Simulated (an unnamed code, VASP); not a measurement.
## Cross-check of GeSb4Te7 between VASP and the unnamed code

Aim: how closely do two programs agree when they are given the same cell, functional and k mesh? The cell is taken from a series of runs on this material, whose earlier steps may have relaxed, scaled, displaced or heated it; both programs get it as it stands.

Main program and level: unnamed code; plane waves, with VASP 6.6.1 beside it; PBE.

### Step 1. The starting structure

It takes space group P-3m1 (No. 164, trigonal). Conventional cell: a = 4.118 Å, b = 4.118 Å, c = 23.652 Å, α = 90.00°, β = 90.00°, γ = 120.00°. Nearest to Ge lie 6 Te at 2.91 Å. Nearest to Sb lie 6 Te at 2.97 to 3.11 Å. Nearest to Sb lie 6 Te at 2.96 to 3.12 Å. Nearest to Te lie 3 Sb at 2.97 Å. Te has 3 Sb at 2.96 Å nearest. Nearest to Te lie 3 Ge at 2.91 Å and 3 Sb at 3.12 Å. Farther neighbours and most contacts between anions are not listed.

Structure file:

```cif
data_structure
_symmetry_space_group_name_H-M 'P-3m1'
_symmetry_Int_Tables_number 164
_cell_length_a 4.1177
_cell_length_b 4.1177
_cell_length_c 23.6523
_cell_angle_alpha 90.000
_cell_angle_beta 90.000
_cell_angle_gamma 120.000
_cell_volume 347.31
loop_
_atom_site_label
_atom_site_type_symbol
_atom_site_symmetry_multiplicity
_atom_site_Wyckoff_symbol
_atom_site_fract_x
_atom_site_fract_y
_atom_site_fract_z
_atom_site_occupancy
Ge1 Ge 1 b 0.00000 0.00000 0.50000 1
Sb1 Sb 2 d 0.66667 0.33333 0.91527 1
Sb2 Sb 2 d 0.33333 0.66667 0.34313 1
Te1 Te 2 d 0.33333 0.66667 0.84018 1
Te2 Te 2 c 0.00000 0.00000 0.73158 1
Te3 Te 2 d 0.66667 0.33333 0.42883 1
Te4 Te 1 a 0.00000 0.00000 0.00000 1
```

### Step 2. VASP: single point, PBE, pair 1

A single point takes one fixed geometry, so differences don't come from the geometry; what else differs is listed under the comparison.

Lines of VASP's logs that name or quote its potential files are left out.

INCAR reads:

```
SYSTEM = GeSb4Te7
PREC = Accurate
ENCUT = 500
EDIFF = 1E-06
NELM = 120
ISMEAR = -1
SIGMA = 0.02
LREAL = .FALSE.
ALGO = Normal
GGA = PE
NBANDS = 50
LORBIT = 11
LWAVE = .FALSE.
LCHARG = .FALSE.
ISIF = 2
LASPH = .TRUE.
GGA_COMPAT = .FALSE.
KPAR = 2
```

POSCAR reads:

```
GeSb4Te7
1.0
    4.1177282480      0.0000000000      0.0000000000
   -2.0588641240      3.5660572687      0.0000000000
    0.0000000000      0.0000000000     23.6522673120
Ge Sb Te
1 4 7
Direct
    0.0000000000      0.0000000000      0.5000000000
    0.6666666667      0.3333333333      0.9152650091
    0.3333333333      0.6666666667      0.3431299562
    0.3333333333      0.6666666667      0.0847349909
    0.6666666667      0.3333333333      0.6568700438
    0.3333333333      0.6666666667      0.8401816083
    0.6666666667      0.3333333333      0.1598183917
    0.0000000000      0.0000000000      0.7315842272
    0.6666666667      0.3333333333      0.4288322063
    0.3333333333      0.6666666667      0.5711677937
    0.0000000000      0.0000000000      0.0000000000
    0.0000000000      0.0000000000      0.2684157728
```

KPOINTS reads:

```
Automatic mesh
0
Gamma
6 6 2
0 0 0
```

Potentials, in the order of the species: Ge_d, Sb and Te (PBE family, release 64).

Command:

```sh
$ mpirun -np 2 vasp_std
```

Numbers of over 12 decimals in the logs are rounded to 6 here.

The program printed:

```text
[banner, memory and clock lines left out]
running    2 mpi-ranks, on    1 nodes
 distrk:  each k-point on    1 cores,    2 groups
 distr:  one band on    1 cores,    1 groups

 POSCAR found type information on POSCAR GeSbTe
 POSCAR found :  3 types and      12 ions
 LDA part: xc-table for (Slater+PW92), standard interpolation
 POSCAR, INCAR and KPOINTS ok, starting setup
 FFT: planning ... GRIDC
 FFT: planning ... GRID_SOFT
 FFT: planning ... GRID
 WAVECAR not read
 entering main loop
       N       E                     dE             d eps       ncg     rms          rms(c)
DAV:   1     0.572152574258E+03    0.57215E+03   -0.26940E+04  1548   0.153E+03
DAV:   2     0.426032648969E+02   -0.52955E+03   -0.50656E+03  1576   0.343E+02
DAV:   3    -0.387178334535E+02   -0.81321E+02   -0.77541E+02  1682   0.120E+02
DAV:   4    -0.438778230648E+02   -0.51600E+01   -0.50347E+01  1726   0.334E+01
DAV:   5    -0.440667686166E+02   -0.18895E+00   -0.18802E+00  1968   0.655E+00    0.162E+01
DAV:   6    -0.438582353055E+02    0.20853E+00   -0.52118E-01  1952   0.372E+00    0.103E+01
DAV:   7    -0.446327044068E+02   -0.77447E+00   -0.22919E+00  2030   0.944E+00    0.402E+00
DAV:   8    -0.438479744521E+02    0.78473E+00   -0.30017E+00  2038   0.792E+00    0.113E+00
DAV:   9    -0.438518517432E+02   -0.38773E-02   -0.31851E-01  1640   0.189E+00    0.103E+00
DAV:  10    -0.438548239522E+02   -0.29722E-02   -0.43146E-02  1758   0.681E-01    0.710E-01
DAV:  11    -0.438528596117E+02    0.19643E-02   -0.28405E-03  1780   0.274E-01    0.546E-01
DAV:  12    -0.438529742349E+02   -0.11462E-03   -0.47195E-03  1688   0.224E-01    0.307E-01
DAV:  13    -0.438529536637E+02    0.20571E-04   -0.57763E-04  1768   0.930E-02    0.276E-01
DAV:  14    -0.438529466646E+02    0.69990E-05   -0.59337E-05  1656   0.308E-02    0.262E-01
DAV:  15    -0.438529534410E+02   -0.67764E-05   -0.55992E-06  1656   0.970E-03    0.271E-01
DAV:  16    -0.438528801864E+02    0.73255E-04   -0.11021E-04  1620   0.417E-02    0.179E-01
DAV:  17    -0.438528707693E+02    0.94171E-05   -0.28788E-05  1802   0.177E-02    0.151E-01
DAV:  18    -0.438528700114E+02    0.75789E-06   -0.51026E-06  1488   0.684E-03
   1 F= -.43852870E+02 E0= -.43852020E+02  d E =-.170086E-02
```

OUTCAR, selected parts (step 2):

```text
ion  position               nearest neighbor table
   1  0.000  0.000  0.500-   9 2.91  10 2.91   9 2.91  10 2.91   9 2.91  10 2.91
   2  0.667  0.333  0.915-   6 2.97   6 2.97   6 2.97  11 3.11  11 3.11  11 3.11
   3  0.333  0.667  0.343-  12 2.96  12 2.96  12 2.96   9 3.12   9 3.12   9 3.12
   4  0.333  0.667  0.085-   7 2.97   7 2.97   7 2.97  11 3.11  11 3.11  11 3.11
   5  0.667  0.333  0.657-   8 2.96   8 2.96   8 2.96  10 3.12  10 3.12  10 3.12
   6  0.333  0.667  0.840-   2 2.97   2 2.97   2 2.97   8 3.50   8 3.50   8 3.50
   7  0.667  0.333  0.160-   4 2.97   4 2.97   4 2.97  12 3.50  12 3.50  12 3.50
   8  0.000  0.000  0.732-   5 2.96   5 2.96   5 2.96   6 3.50   6 3.50   6 3.50
   9  0.667  0.333  0.429-   1 2.91   1 2.91   1 2.91   3 3.12   3 3.12   3 3.12
  10  0.333  0.667  0.571-   1 2.91   1 2.91   1 2.91   5 3.12   5 3.12   5 3.12
  11  0.000  0.000  0.000-   2 3.11   4 3.11   2 3.11   4 3.11   2 3.11   4 3.11
  12  0.000  0.000  0.268-   3 2.96   3 2.96   3 2.96   7 3.50   7 3.50   7 3.50

  LATTYP: Found a hexagonal cell.
 ALAT       =     4.1177282480
 C/A-ratio  =     5.7440088047

 Subroutine GETGRP returns: Found 12 space group operations
 (whereof 12 operations were pure point group operations)

The static configuration has the point symmetry D_3d.

 Found     14 irreducible k-points:

   k-points           NKPTS =     14   k-points in BZ     NKDIM =     14   number of bands    NBANDS=     50

   dimension x,y,z NGX =    30 NGY =   30 NGZ =  180
   dimension x,y,z NGXF=    60 NGYF=   60 NGZF=  360

   ENCUT  =  500.0 eV  36.75 Ry    6.06 a.u.   7.51  7.51 43.12*2*pi/ulx,y,z

   NELECT =      76.0000    total number of electrons

 k-points in reciprocal lattice and weights: Automatic mesh
   0.00000000  0.00000000  0.00000000       0.014
   0.16666667  0.00000000  0.00000000       0.083
   0.33333333  0.00000000  0.00000000       0.083
   0.50000000  0.00000000  0.00000000       0.042
   0.16666667  0.16666667  0.00000000       0.083
   0.33333333  0.16666667  0.00000000       0.167
   0.33333333  0.33333333  0.00000000       0.028
   0.00000000  0.00000000  0.50000000       0.014
   0.16666667  0.00000000  0.50000000       0.083
[...]
0.33333333  0.16666667  0.50000000       0.167
   0.33333333  0.33333333  0.50000000       0.028

 average (electrostatic) potential at core
       1 -72.1209       2 -86.0562       3 -86.0684       4 -86.0562       5 -86.0684
       6 -87.3962       7 -87.3962       8 -87.4304       9 -87.2389      10 -87.2389
      11 -87.2149      12 -87.4304

 E-fermi :   7.5961

 k-point     1 :       0.0000    0.0000    0.0000
  band No.  band energies     occupation
    ...
     33       6.3803      2.00000
     34       6.3803      2.00000
     35       6.4995      2.00000
     36       6.5105      2.00000
     37       7.5279      1.93594
     38       7.7562      0.00067
     39       8.0245      0.00000
     40       8.0245      0.00000
     41       8.0756      0.00000
     42       8.0756      0.00000
    ...

 k-point     2 :       0.1667    0.0000    0.0000
  band No.  band energies     occupation
    ...
     34       6.3165      2.00000
     35       6.5477      2.00000
     36       6.7579      2.00000
     37       7.0097      2.00000
     38       7.5606      1.70945
     39       8.2174      0.00000
     40       8.2451      0.00000
     41       8.4803      0.00000
     42       8.5241      0.00000
     43       8.9844      0.00000
    ...

 k-point     3 :       0.3333    0.0000    0.0000
  band No.  band energies     occupation
    ...
     34       5.9721      2.00000
     35       6.0432      2.00000
     36       6.2240      2.00000
     37       6.4136      2.00000
     38       7.0970      2.00000
     39       7.9708      0.00000
     40       8.2846      0.00000
     41       8.4173      0.00000
     42       8.6627      0.00000
     43       8.7540      0.00000
    ...

  Total       12.5900209     12.5900209      9.2446139     -0.0000000      0.0000000      0.0000000
  in kB       58.0788834     58.0788834     42.6462244     -0.0000000      0.0000000      0.0000000
  external PRESSURE =      52.9346637 kB  Pullay stress =       0.0000000 kB

  energy-cutoff  :      500.00
  volume of cell :      347.31
      direct lattice vectors                 reciprocal lattice vectors
     4.117728248  0.000000000  0.000000000     0.242852354  0.140210872  0.000000000
    -2.058864124  3.566057269  0.000000000     0.000000000  0.280421744  0.000000000
     0.000000000  0.000000000 23.652267312     0.000000000  0.000000000  0.042279245

 POSITION                                       TOTAL-FORCE (eV/Angst)
 -----------------------------------------------------------------------------------
      0.00000      0.00000     11.82613         0.000000      0.000000      0.000000
      2.05886      1.18869     21.64809         0.000000      0.000000      0.025822
     -0.00000      2.37737      8.11580        -0.000000      0.000000      0.022924
     -0.00000      2.37737      2.00417        -0.000000     -0.000000     -0.025822
      2.05886      1.18869     15.53647        -0.000000      0.000000     -0.022924
     -0.00000      2.37737     19.87220         0.000000      0.000000     -0.025534
      2.05886      1.18869      3.78007         0.000000     -0.000000      0.025534
      0.00000      0.00000     17.30363        -0.000000      0.000000      0.025370
      2.05886      1.18869     10.14285         0.000000     -0.000000     -0.009195
     -0.00000      2.37737     13.50941        -0.000000      0.000000      0.009195
      0.00000      0.00000      0.00000         0.000000      0.000000      0.000000
      0.00000      0.00000      6.34864         0.000000     -0.000000     -0.025370
 -----------------------------------------------------------------------------------
    total drift:                                0.000000      0.000000      0.000000

  FREE ENERGIE OF THE ION-ELECTRON SYSTEM (eV)
  ---------------------------------------------------
  free  energy   TOTEN  =       -43.8528700114 eV

  energy  without entropy=      -43.8511691550  energy(sigma->0) =      -43.85201958

 total charge
# of ion       s       p       d       tot
------------------------------------------
    1        1.320   0.821  10.026  12.167
    2        1.286   1.000   0.056   2.343
    3        1.287   1.001   0.056   2.343
    4        1.286   1.000   0.056   2.343
    5        1.287   1.001   0.056   2.343
    6        1.415   1.903   0.037   3.356
    7        1.415   1.903   0.037   3.356
    8        1.415   1.901   0.038   3.354
    9        1.390   1.954   0.043   3.386
   10        1.390   1.954   0.043   3.386
   11        1.397   1.952   0.040   3.389
   12        1.415   1.901   0.038   3.354
--------------------------------------------------
tot         16.303  18.289  10.526  45.119

[... 3 further parts left out ...]
```

The run ends at a pressure of 5.29 GPa, with forces up to 0.026 eV/Å.

### Step 3. The unnamed code: single point, PBE, pair 1

The unnamed code runs on its PAW soft_1 files.

The same cell, functional, mesh and smearing now go to the unnamed code, which takes its cutoff from its data sets.

input.yaml reads:

```yaml
crystal:
  lattice:
    - [4.117728248, 0.0, 0.0]
    - [-2.058864124, 3.5660572687, 0.0]
    - [0.0, 0.0, 23.652267312]
  atoms:
    - { symbol: Ge, position: [0.0, 0.0, 0.5] }
    - { symbol: Sb, position: [0.6666666667, 0.3333333333, 0.9152650091] }
    - { symbol: Sb, position: [0.3333333333, 0.6666666667, 0.3431299562] }
    - { symbol: Sb, position: [0.3333333333, 0.6666666667, 0.0847349909] }
    - { symbol: Sb, position: [0.6666666667, 0.3333333333, 0.6568700438] }
    - { symbol: Te, position: [0.3333333333, 0.6666666667, 0.8401816083] }
    - { symbol: Te, position: [0.6666666667, 0.3333333333, 0.1598183917] }
    - { symbol: Te, position: [0.0, 0.0, 0.7315842272] }
    - { symbol: Te, position: [0.6666666667, 0.3333333333, 0.4288322063] }
    - { symbol: Te, position: [0.3333333333, 0.6666666667, 0.5711677937] }
    - { symbol: Te, position: [0.0, 0.0, 0.0] }
    - { symbol: Te, position: [0.0, 0.0, 0.2684157728] }
kpoints:
  mp_grid: { grid: [6, 6, 2] }
  band_path:
    path:
      - [0.0, 0.0, 0.0]
      - [0.5, 0.0, 0.0]
      - [0.33333333, 0.33333333, 0.0]
      - [0.0, 0.0, 0.5]
      - [0.5, 0.0, 0.5]
      - [0.33333333, 0.33333333, 0.5]
    npoints: 1
hamiltonian:
  xc: pbe
  pseudopotentials: { kind: paw, paw: { folder: soft_1 } }
scf:
  occupations: { method: fermi_dirac, width: 0.02 }
  n_extra_bands: 8
output:
  eigenvalues: true
  forces: true
  stress: true
```

Command:

```sh
$ dft run input.yaml --threads 2 --pin off --max-ram 92160MiB --backend cuda --events-out ev --progress --plain --runs-dir out --devices 1 --max-vram 13GiB
```

The program printed:

```text
scf.n_extra_bands = 8 over 93 filled bands (N_el = 186.0): the run solves 101 bands
GPUs: using 1 of 1 available (devices: 1).
Engine: dft, x86_64-unknown-linux-gnu
Pseudopotentials: kind: paw
Pseudopotential: Ge, paw, valence charge 14, recommended cutoff 420 eV (normal), soft_1/Ge.paw
Pseudopotential: Sb, paw, valence charge 15, recommended cutoff 420 eV (normal), soft_1/Sb.paw
Pseudopotential: Te, paw, valence charge 16, recommended cutoff 420 eV (normal), soft_1/Te.paw
Functional definition: PBE
  parameter kappa = 0.804
  parameter beta = 0.066725
  exchange = pbe_x(kappa = kappa, mu = beta*pi^2/3)
  correlation = pbe_c(beta = beta)
device memory: the entry about to start is reckoned to put 4.6 GiB on a device that reports 51.2 GiB free (of which the cap on the GPU budget leaves the run 13.0 GiB)
GPU FFT provider: cuFFT
GPU libraries: cuBLAS 13.8.2, cuFFT 12.4.0, cuSOLVER 12.3.4
Crystal: 12 atoms, lattice volume = 347.311 Å³
Basis set: ecut = 420 eV, 6739 PW (Γ), exchange–correlation on 60×60×320 points (8 copies of the dense FFT grid, shifted against one another)
Bands: 101, of which v1, the nominal top of the filled ones, is band 93 counted from 1 (92 counted from 0)
Symmetry: 12 space group operations
Space group: P-3m1 (ITA 164), of the structure as read, at distance tolerance 7.0e-5 Å
k-points: 14 of 72
Non-local potential: Ge, projectors of the file, l = 0: 2, l = 1: 2, l = 2: 3, l = 3: 1
Non-local potential: Sb, projectors of the file, l = 0: 2, l = 1: 2, l = 2: 2, l = 3: 1
Non-local potential: Te, projectors of the file, l = 0: 2, l = 1: 2, l = 2: 2, l = 3: 1
PAW form: soft (Blöchl's): semilocal exchange-correlation on the pseudo side does not see the compensation charge
PAW one-centre angular grid: Ge, 590 points (default); XC on 64 Gauss nodes
PAW one-centre angular grid: Sb, 590 points (default); XC on 64 Gauss nodes
PAW one-centre angular grid: Te, 590 points (default); XC on 64 Gauss nodes
Initial density: superposition of atomic densities (chi_scale 0.1, normalization cell, long waves kept (reshape's long-wave potential 0.32 eV rms))
Initial wavefunctions: pseudopotential atomic-orbital guess
GPU buffer pool allocated for 144000 grid points (all kernels)
GPU transforms: local potential and band sums: pruned to the plane-wave sphere, on 27×27×160
Functional: x = pbe(κ = 0.804, μ = 0.219515), c = pbe(β = 0.066725)
SCF iter   1: F=—  HF=-79094.915817 eV  |F-HF|=—  |Δ(HF+E_count)|=         —  Δρ=1.53e-2  dr2=1.01e1  ethr=3.10e-3  ⟨swp⟩=6.1  Hψ=5562  notcnv=0
preconditioner: auto → Resta (q_TF=auto, 2.459 Å⁻¹)  ε∞=6.0  [insulator: Δε(μ)=0.109 eV  Ē_g=7.230 eV  σ=0.020 eV  W_gap=0.73  n_scr=96 (ndim 8)  ℏωp=16.2 eV  f_vac=0.002  D(μ)=2.23/eV (n_scr^D=8)  ε∞_Penn≈6.0]
SCF iter   2: F=—  HF=-79094.431996 eV  |F-HF|=—  |Δ(HF+E_count)|=   4.84e-1  Δρ=8.52e-3  dr2=3.26e-1  ethr=3.10e-3  ⟨swp⟩=2.1  Hψ=1779  notcnv=0  defer=23
SCF iter   3: F=—  HF=-79094.423283 eV  |F-HF|=—  |Δ(HF+E_count)|=   8.71e-3  Δρ=4.90e-3  dr2=8.98e-2  ethr=1.75e-4  ⟨swp⟩=2.3  Hψ=1629  notcnv=0  defer=27
SCF iter   4: F=—  HF=-79094.425919 eV  |F-HF|=—  |Δ(HF+E_count)|=   2.64e-3  Δρ=1.00e-3  dr2=1.37e-2  ethr=4.83e-5  ⟨swp⟩=3.0  Hψ=1848  notcnv=0  defer=27
SCF iter   5: F=—  HF=-79094.426410 eV  |F-HF|=—  |Δ(HF+E_count)|=   4.90e-4  Δρ=3.11e-4  dr2=4.90e-4  ethr=7.37e-6  ⟨swp⟩=2.0  Hψ=2000  notcnv=0  defer=27
SCF iter   6: F=—  HF=-79094.425729 eV  |F-HF|=—  |Δ(HF+E_count)|=   6.81e-4  Δρ=1.50e-4  dr2=1.11e-4  ethr=2.63e-7  ⟨swp⟩=2.0  Hψ=2324  notcnv=0  defer=27
SCF iter   7: F=—  HF=-79094.425751 eV  |F-HF|=—  |Δ(HF+E_count)|=   2.18e-5  Δρ=5.68e-5  dr2=1.74e-5  ethr=5.96e-8  ⟨swp⟩=2.0  Hψ=1919  notcnv=0  defer=27
SCF iter   8: F=—  HF=-79094.426917 eV  |F-HF|=—  |Δ(HF+E_count)|=   1.17e-3  Δρ=1.65e-5  dr2=1.41e-6  ethr=9.38e-9  ⟨swp⟩=2.0  Hψ=2351  notcnv=0  defer=27
SCF iter   9: F=—  HF=-79094.426919 eV  |F-HF|=—  |Δ(HF+E_count)|=   1.40e-6  Δρ=5.27e-6  dr2=1.25e-7  ethr=7.57e-10  ⟨swp⟩=2.0  Hψ=2384  notcnv=0  defer=27
SCF iter  10: F=-79094.426919 eV  HF=-79094.426919 eV  |F-HF|=1.63e-9  |Δ(HF+E_count)|=   1.35e-7  Δρ=1.71e-6  dr2=2.82e-8  ethr=5.38e-11  ⟨swp⟩=11.3  Hψ=7497  notcnv=0
SCF 1 converged in 10 iterations: F = -79094.426919 eV  dr2 = 2.82e-8
  greatest PAW one-centre occupation: 0.998 electrons in one spin orbital (limit 2), on the Ge atom at site 0 (counted from 0), in its partial waves of l = 2
device memory: the entry about to start is reckoned to put 2.8 GiB on a device that reports 51.8 GiB free (of which the cap on the GPU budget leaves the run 13.0 GiB)
NSCF: frozen V_eff on 6 k-points
SCF converged after 10 iterations
Free energy (F): -79094.426919 eV
Harris-Foulkes:  -79094.426919 eV  (|F-HF|=1.63e-9)
Internal energy: -79094.425194 eV  (E = F + TS)
E sigma→0 (E₀):  -79094.426056 eV
Entropy (-TS):   -0.001725 eV (-0.144 meV/atom)
Fermi energy:    10.795584 eV
--- Per-component energies (eV) ---
  E_band       = -2427.790841
  E_kinetic    = 1952.480002
  E_local      = -19261.010656  (includes V_loc(G=0)·N_el)
  E_nonlocal   = 2226.455201
  E_hartree    = 9130.890575
  E_xc         = -1332.000166
  E_vxc        = -1150.749893  (∫ρ·V_xc dr)
  E_paw        = -52866.675969  (= ΣΔE_a)
  E_vpaw       = -4456.755560  (= ΣTr[D̂ρ^β])
  E_aug_tail   = 0.001182  (compensation charges beyond the density's cutoff)
  E_ewald      = -18944.565362
  E_smearing   = -0.001725  (= −TS)
  E_closure    = -0.000000  (closes the sum)
  Σ components = -79094.426919   (vs F -79094.426919, Δ=0.00e0)
--- Forces (eV/Å), atoms counted from 1 ---
  atom   1  Ge     0.00000000     0.00000000     0.00000000
  atom   2  Sb     0.00000000     0.00000000    -0.00024067
  atom   3  Sb     0.00000000     0.00000000    -0.00153387
  atom   4  Sb    -0.00000000     0.00000000     0.00024067
  atom   5  Sb     0.00000000    -0.00000000     0.00153387
  atom   6  Te     0.00000000    -0.00000000    -0.00039538
  atom   7  Te     0.00000000     0.00000000     0.00039538
  atom   8  Te    -0.00000000     0.00000000    -0.00045492
  atom   9  Te     0.00000000    -0.00000000     0.00053425
  atom  10  Te     0.00000000     0.00000000    -0.00053425
  atom  11  Te     0.00000000     0.00000000     0.00000000
  atom  12  Te    -0.00000000    -0.00000000     0.00045492
  max |Σ_I F_I| component: 4.63e-18 eV/Å
--- Stress (GPa, compression-positive) ---
        5.868463       0.000000       0.000000
       -0.000000       5.868463       0.000000
        0.000000       0.000000       4.294045
  P = ⅓ Tr σ = 5.3437 GPa (53.437 kbar)
--- Band table (eV; the first three rows and the last of 14) ---
  k-point 0: bands = [... 89 lower, 9.6993, 9.7237, 10.7299, 10.9537, 11.2306, 11.2306, 11.2800, 11.2800, ... 4 higher]
  k-point 1: bands = [... 89 lower, 9.6407, 10.0615, 10.5514, 11.0915, 11.0915, 11.2214, 11.2983, 11.5382, ... 4 higher]
  k-point 2: bands = [... 89 lower, 9.7538, 9.9608, 10.2113, 10.7593, 11.4276, 11.4490, 11.6888, 11.7282, ... 4 higher]
  k-point 13: bands = [... 89 lower, 8.5972, 9.8092, 9.8198, 9.8198, 11.1094, 11.3242, 11.3242, 12.6771, ... 4 higher]
```

It took 7.8 s on 1 × NVIDIA H100 80GB HBM3 (shared by up to 6 runs) with 2 threads of AMD EPYC 7R13 (Zen 3), shared host; peak memory 1.1 GiB.

### Step 4. Comparison

Known differences besides the potentials themselves: the data sets hold 186 valence electrons in the unnamed code (on its PAW soft_1 files) and 76 in VASP; the cutoff is 420 eV in the unnamed code and 500 eV in VASP. Total energies have different zeros and are not compared.

Both answers:

| quantity | unnamed code | VASP | difference |
| --- | --- | --- | --- |
| pressure (GPa) | 5.34 | 5.29 | +0.05 |

The largest component of a force difference here is 26 meV/Å. VASP's last cycles still show a density residual of 2e-02, so its state may not be settled.

### Step 5. Other set-ups

Further runs change the set-up of one program: the unnamed code's method, potentials or start, or VASP's data sets, cutoff or form of LDA. The table gives the unnamed code less VASP for each quantity, since a change that brings one quantity closer may part another.

| run | r.m.s. force difference (meV/Å) | pressure (GPa) |
| --- | --- | --- |
| as above | 12 | 0.050 |
| VASP with the data sets Ge, Sb and Te_sv_GW and a cutoff of 600 eV | 7.5 | 0.57 |

(Continued in part 2 of 2.)

[Lines on the potential files, build, host, timing and source positions are cut from VASP's logs without a mark.]

[Logs are printed without paths, hosts, clocks, repeated set-up lines and the standing remarks that a program may print on its own settings, such as how far it seeks lower states.]

[Hosts, paths, dates, database ids (printed as entryN), source tags and the programs' standing remarks are cut or masked in the printed files.]

[VASP runs that did not converge can be left out without a line of their own.]
